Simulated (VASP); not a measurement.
# TaRu (P4/mmm) in VASP: a series of runs, part 2 of 3

VASP 6.6.1.

## (3) Single point, RPBE+D3(BJ)+U

This run uses another cell than the first one, of 19.74 Å³/atom, 1.250 times its volume.

Input file INCAR:

```
PREC = Accurate
ENCUT = 520
EDIFF = 1E-6
ISMEAR = -5
SIGMA = 0.05
LREAL = False
LASPH = True
NELM = 150
ALGO = Normal
ISIF = 2
LWAVE = False
LCHARG = False
LMAXMIX = 4
LDAU = True
LDAUTYPE = 2
LDAUL = 2 2
LDAUU = 3 3
LDAUJ = 0 0
LDAUPRINT = 1
GGA = RP
IVDW = 12
NBANDS = 20
```

Input file KPOINTS:

```
regular mesh
0
Gamma
  9 9 8
```

Input file POSCAR:

```
TaRu
1.0
    3.2887445543      0.0000000000      0.0000000000
    0.0000000000      3.2887445543      0.0000000000
    0.0000000000      0.0000000000      3.6506895823
Ta Ru
1 1
Direct
    0.5000000000      0.5000000000      0.5000000000
    0.0000000000      0.0000000000      0.0000000000
```

Potentials or basis: VASP PAW PBE potentials, release 64 (Ta_pv, Ru_pv).

Command:

```sh
$ cat potpaw_PBE.64/Ta_pv/POTCAR potpaw_PBE.64/Ru_pv/POTCAR > POTCAR
$ mpirun -np 1 vasp_std > vasp.out
```

OUTCAR:

```text
PREC = Accurate
   ENCUT = 520
   EDIFF = 1E-6
   ISMEAR = -5
   LREAL = False
   LASPH = True
   NELM = 150
   ISIF = 2
   GGA = RP
   IVDW = 12
 IVDW          = 12

 ion  position               nearest neighbor table
   1  0.500  0.500  0.500-   2 2.96   2 2.96   2 2.96   2 2.96   2 2.96   2 2.96   2 2.96   2 2.96

   2  0.000  0.000  0.000-   1 2.96   1 2.96   1 2.96   1 2.96   1 2.96   1 2.96   1 2.96   1 2.96

  LATTYP: Found a simple tetragonal cell.
 ALAT       =     3.2887445543
 C/A-ratio  =     1.1100556830

  Lattice vectors:

 A1 = (   3.2887445543,   0.0000000000,   0.0000000000)
 A2 = (   0.0000000000,   3.2887445543,   0.0000000000)
 A3 = (   0.0000000000,   0.0000000000,   3.6506895823)

Analysis of symmetry for initial positions (statically):
=====================================================================
 Subroutine PRICEL returns:
 Original cell was already a primitive cell.

 Routine SETGRP: Setting up the symmetry group for a
 simple tetragonal supercell.

 Subroutine GETGRP returns: Found 16 space group operations
 (whereof 16 operations were pure point group operations)
 out of a pool of 16 trial point group operations.

The static configuration has the point symmetry D_4h.

Analysis of symmetry for dynamics (positions and initial velocities):
=====================================================================
 Subroutine PRICEL returns:
 Original cell was already a primitive cell.

 Routine SETGRP: Setting up the symmetry group for a
 simple tetragonal supercell.

 Subroutine GETGRP returns: Found 16 space group operations
 (whereof 16 operations were pure point group operations)
 out of a pool of 16 trial point group operations.

The dynamic configuration has the point symmetry D_4h.

 Subroutine INISYM returns: Found 16 space group operations
 (whereof 16 operations are pure point group operations),
 and found     1 'primitive' translations

----------------------------------------------------------------------------------------

                                     Primitive cell

  volume of cell :      39.4853

  direct lattice vectors                    reciprocal lattice vectors
     3.288744554  0.000000000  0.000000000     0.304067398  0.000000000  0.000000000
     0.000000000  3.288744554  0.000000000     0.000000000  0.304067398  0.000000000
     0.000000000  0.000000000  3.650689582     0.000000000  0.000000000  0.273920852

  length of vectors
     3.288744554  3.288744554  3.650689582     0.304067398  0.304067398  0.273920852

  position of ions in fractional coordinates (direct lattice)
     0.500000000  0.500000000  0.500000000
[... 147 lines left out ...]
  o =  0.1812  v =  0.0000  0.0000  0.0000 -0.0000  1.0000  0.0000  0.0000  0.0000  0.0000  0.0000      0.0000  0.0000  0.0000  0.0000  0.0000  0.0000  0.0000  0.0000  0.0000  0.0000
  o =  0.1816  v =  1.0000  0.0000  0.0000  0.0000  0.0000  0.0000  0.0000  0.0000  0.0000  0.0000      0.0000  0.0000  0.0000  0.0000  0.0000  0.0000  0.0000  0.0000  0.0000  0.0000
  o =  0.1816  v =  0.0000  0.0000  0.0000  0.0000  0.0000  1.0000  0.0000  0.0000  0.0000  0.0000      0.0000  0.0000  0.0000  0.0000  0.0000  0.0000  0.0000  0.0000  0.0000  0.0000
  o =  0.2176  v =  0.0000  0.9059  0.0000 -0.4234 -0.0000  0.0000  0.0000  0.0000  0.0000  0.0000      0.0000  0.0000  0.0000  0.0000  0.0000  0.0000  0.0000  0.0000  0.0000  0.0000
  o =  0.2176  v =  0.0000  0.0000  0.0000  0.0000  0.0000  0.0000  0.9059  0.0000 -0.4234 -0.0000      0.0000  0.0000  0.0000  0.0000  0.0000  0.0000  0.0000  0.0000  0.0000  0.0000
  o =  0.2176  v =  0.0000  0.0000  0.0000  0.0000  0.0000  0.0000 -0.4234 -0.0000 -0.9059  0.0000      0.0000  0.0000  0.0000  0.0000  0.0000  0.0000  0.0000  0.0000  0.0000  0.0000
  o =  0.2176  v =  0.0000 -0.4234 -0.0000 -0.9059  0.0000  0.0000  0.0000  0.0000  0.0000  0.0000      0.0000  0.0000  0.0000  0.0000  0.0000  0.0000  0.0000  0.0000  0.0000  0.0000

atom =   2  type =  2  l = 2

 onsite density matrix

spin component  1

  0.7036  0.0000  0.0000 -0.0000  0.0000
  0.0000  0.6622 -0.0000  0.0000 -0.0000
  0.0000 -0.0000  0.5497  0.0000 -0.0000
 -0.0000  0.0000  0.0000  0.6622  0.0000
  0.0000 -0.0000 -0.0000  0.0000  0.4182

spin component  2

  0.7036  0.0000  0.0000 -0.0000  0.0000
  0.0000  0.6622 -0.0000  0.0000 -0.0000
  0.0000 -0.0000  0.5497  0.0000 -0.0000
 -0.0000  0.0000  0.0000  0.6622  0.0000
  0.0000 -0.0000 -0.0000  0.0000  0.4182

 occupancies and eigenvectors

  o =  0.4182  v =  0.0000 -0.0000 -0.0000  0.0000  1.0000  0.0000  0.0000  0.0000  0.0000  0.0000      0.0000  0.0000  0.0000  0.0000  0.0000  0.0000  0.0000  0.0000  0.0000  0.0000
  o =  0.4182  v =  0.0000  0.0000  0.0000  0.0000  0.0000  0.0000 -0.0000 -0.0000  0.0000  1.0000      0.0000  0.0000  0.0000  0.0000  0.0000  0.0000  0.0000  0.0000  0.0000  0.0000
  o =  0.5497  v =  0.0000  0.0000 -1.0000  0.0000 -0.0000  0.0000  0.0000  0.0000  0.0000  0.0000      0.0000  0.0000  0.0000  0.0000  0.0000  0.0000  0.0000  0.0000  0.0000  0.0000
  o =  0.5497  v =  0.0000  0.0000  0.0000  0.0000  0.0000  0.0000  0.0000 -1.0000  0.0000 -0.0000      0.0000  0.0000  0.0000  0.0000  0.0000  0.0000  0.0000  0.0000  0.0000  0.0000
  o =  0.6622  v =  0.0000  0.0000  0.0000  0.0000  0.0000  0.0000 -0.6495 -0.0000 -0.7603 -0.0000      0.0000  0.0000  0.0000  0.0000  0.0000  0.0000  0.0000  0.0000  0.0000  0.0000
  o =  0.6622  v =  0.0000 -0.6495 -0.0000 -0.7603 -0.0000  0.0000  0.0000  0.0000  0.0000  0.0000      0.0000  0.0000  0.0000  0.0000  0.0000  0.0000  0.0000  0.0000  0.0000  0.0000
  o =  0.6622  v =  0.0000  0.0000  0.0000  0.0000  0.0000  0.0000  0.7603  0.0000 -0.6495  0.0000      0.0000  0.0000  0.0000  0.0000  0.0000  0.0000  0.0000  0.0000  0.0000  0.0000
  o =  0.6622  v =  0.0000  0.7603  0.0000 -0.6495  0.0000  0.0000  0.0000  0.0000  0.0000  0.0000      0.0000  0.0000  0.0000  0.0000  0.0000  0.0000  0.0000  0.0000  0.0000  0.0000
  o =  0.7036  v =  1.0000  0.0000  0.0000  0.0000  0.0000  0.0000  0.0000  0.0000  0.0000  0.0000      0.0000  0.0000  0.0000  0.0000  0.0000  0.0000  0.0000  0.0000  0.0000  0.0000
  o =  0.7036  v =  0.0000  0.0000  0.0000  0.0000  0.0000  1.0000  0.0000  0.0000  0.0000  0.0000      0.0000  0.0000  0.0000  0.0000  0.0000  0.0000  0.0000  0.0000  0.0000  0.0000

 number of electron      25.0000006 magnetization

 Free energy of the ion-electron system (eV)
  ---------------------------------------------------
  ext. energy  EPLUGINS =         0.00000000
  ---------------------------------------------------
  free energy    TOTEN  =       -13.88643639 eV

  energy without entropy =      -13.88643639  energy(sigma->0) =      -13.88643639

 E-fermi :   7.1226     XC(G=0): -12.0031

 val. band max:        7.1569202161   @ k =   0.2222   0.2222   0.3750
 cond. band min:       7.0809782288   @ k =   0.1111   0.1111   0.3750
 fundamental gap:     -0.0759419873
 Fermi energy:         7.1225804822

 k-point     1 :       0.0000    0.0000    0.0000
  band No.  band energies     occupation
      1     -35.4281      2.00000
      2     -35.4281      2.00000
      3     -35.2964      2.00000
      4     -29.2393      2.00000
      5     -29.1570      2.00000
      6     -29.1570      2.00000
[... 541 lines left out ...]
     19      16.9205      0.00000
     20      18.4201      0.00000

 [... further k-points ...]

------------------------ aborting loop because EDIFF is reached ----------------------------------------

 Edisp (eV)   -6.42203

 E8    (eV) :    -4.6124

  FORCE on cell =-STRESS in cart. coord.  units (eV):
  Direction    XX          YY          ZZ          XY          YZ          ZX
  --------------------------------------------------------------------------------------
  -------------------------------------------------------------------------------------
  Total     -14.84865   -14.84865   -14.52916     0.00000     0.00000    -0.00000
  in kB    -602.50757  -602.50757  -589.54353     0.00000     0.00000    -0.00000
  external pressure =     -598.19 kB  Pullay stress =        0.00 kB

 VOLUME and BASIS-vectors are now :
 -----------------------------------------------------------------------------
  energy-cutoff  :      520.00
  volume of cell :       39.49
      direct lattice vectors                 reciprocal lattice vectors
     3.288744554  0.000000000  0.000000000     0.304067398  0.000000000  0.000000000
     0.000000000  3.288744554  0.000000000     0.000000000  0.304067398  0.000000000
     0.000000000  0.000000000  3.650689582     0.000000000  0.000000000  0.273920852

 POSITION                                       TOTAL-FORCE (eV/Angst)
 -----------------------------------------------------------------------------------
      1.64437      1.64437      1.82534         0.000000      0.000000      0.000000
      0.00000      0.00000      0.00000         0.000000      0.000000      0.000000
 -----------------------------------------------------------------------------------
    total drift:                                0.000000      0.000000     -0.000000

  FREE ENERGIE OF THE ION-ELECTRON SYSTEM (eV)
  ---------------------------------------------------
  free  energy   TOTEN  =       -20.3084690206 eV

  energy  without entropy=      -20.3084690206  energy(sigma->0) =      -20.30846902
```

OSZICAR:

```text
N       E                     dE             d eps       ncg     rms          rms(c)
DAV:   1     0.230931840529E+03    0.23093E+03   -0.14158E+04  3000   0.124E+03
DAV:   2    -0.101575771618E+02   -0.24109E+03   -0.23630E+03  3304   0.382E+02
DAV:   3    -0.156438147202E+02   -0.54862E+01   -0.54322E+01  3532   0.586E+01
DAV:   4    -0.156952980635E+02   -0.51483E-01   -0.51472E-01  3432   0.568E+00
DAV:   5    -0.156966400278E+02   -0.13420E-02   -0.13456E-02  3992   0.772E-01    0.106E+01
DAV:   6    -0.147864642049E+02    0.91018E+00   -0.98981E+00  3256   0.143E+01    0.928E+00
DAV:   7    -0.140869082664E+02    0.69956E+00   -0.67067E+00  3196   0.131E+01    0.344E+00
DAV:   8    -0.138732047398E+02    0.21370E+00   -0.92949E-01  3228   0.560E+00    0.991E-01
DAV:   9    -0.138846643493E+02   -0.11460E-01   -0.48459E-02  3364   0.138E+00    0.389E-01
DAV:  10    -0.138860953301E+02   -0.14310E-02   -0.91669E-03  3684   0.452E-01    0.137E-01
DAV:  11    -0.138864620856E+02   -0.36676E-03   -0.99457E-04  3400   0.177E-01    0.354E-02
DAV:  12    -0.138864124441E+02    0.49641E-04   -0.70733E-05  3632   0.505E-02    0.141E-02
DAV:  13    -0.138864395357E+02   -0.27092E-04   -0.18675E-05  3924   0.205E-02    0.604E-03
DAV:  14    -0.138864335751E+02    0.59606E-05   -0.32477E-06  2788   0.970E-03    0.161E-03
DAV:  15    -0.138864363414E+02   -0.27663E-05   -0.27635E-07  1856   0.331E-03    0.366E-04
DAV:  16    -0.138864363889E+02   -0.47520E-07   -0.19898E-08  1776   0.106E-03
   1 F= -.20308469E+02 E0= -.20308469E+02  d E =0.000000E+00
```

It took 54 s on 1 thread of Intel Xeon Platinum 8259CL at 2.50GHz (Skylake/Cascade Lake), shared host; peak memory 0.2 GiB.

Results:

- Free energy: -20.3085 eV
- Pressure: -59.8 GPa
- Band gap on the k mesh: none (metal or under the smearing width)
- Dispersion energy per atom: -3.211 eV

Stress tensor (GPa, compression positive):
```
-60.25   0.00   0.00
  0.00 -60.25   0.00
  0.00   0.00 -58.95
```

Eigenvalues of the final occupation matrices:
```
    site  spin  trace               eigenvalues
site 1 d     1   0.93  0.13 0.18 0.18 0.22 0.22
site 1 d     2   0.93  0.13 0.18 0.18 0.22 0.22
site 2 d     1   3.00  0.42 0.55 0.66 0.66 0.70
site 2 d     2   3.00  0.42 0.55 0.66 0.66 0.70
```

Caveat: the pressure on the cell as given is tens of GPa; the PAW data sets were made with another functional, which shifts forces and pressure a little; U without spin polarisation on a metal has little footing; pairwise dispersion overbinds metals, which lowers pressure and volume; the U is typed as a test and isn't derived for this compound; tetrahedron occupations give inexact forces and stress in metals. Spin-orbit coupling is left out, which matters for the levels of Ta.

[end of part 2 of 3]
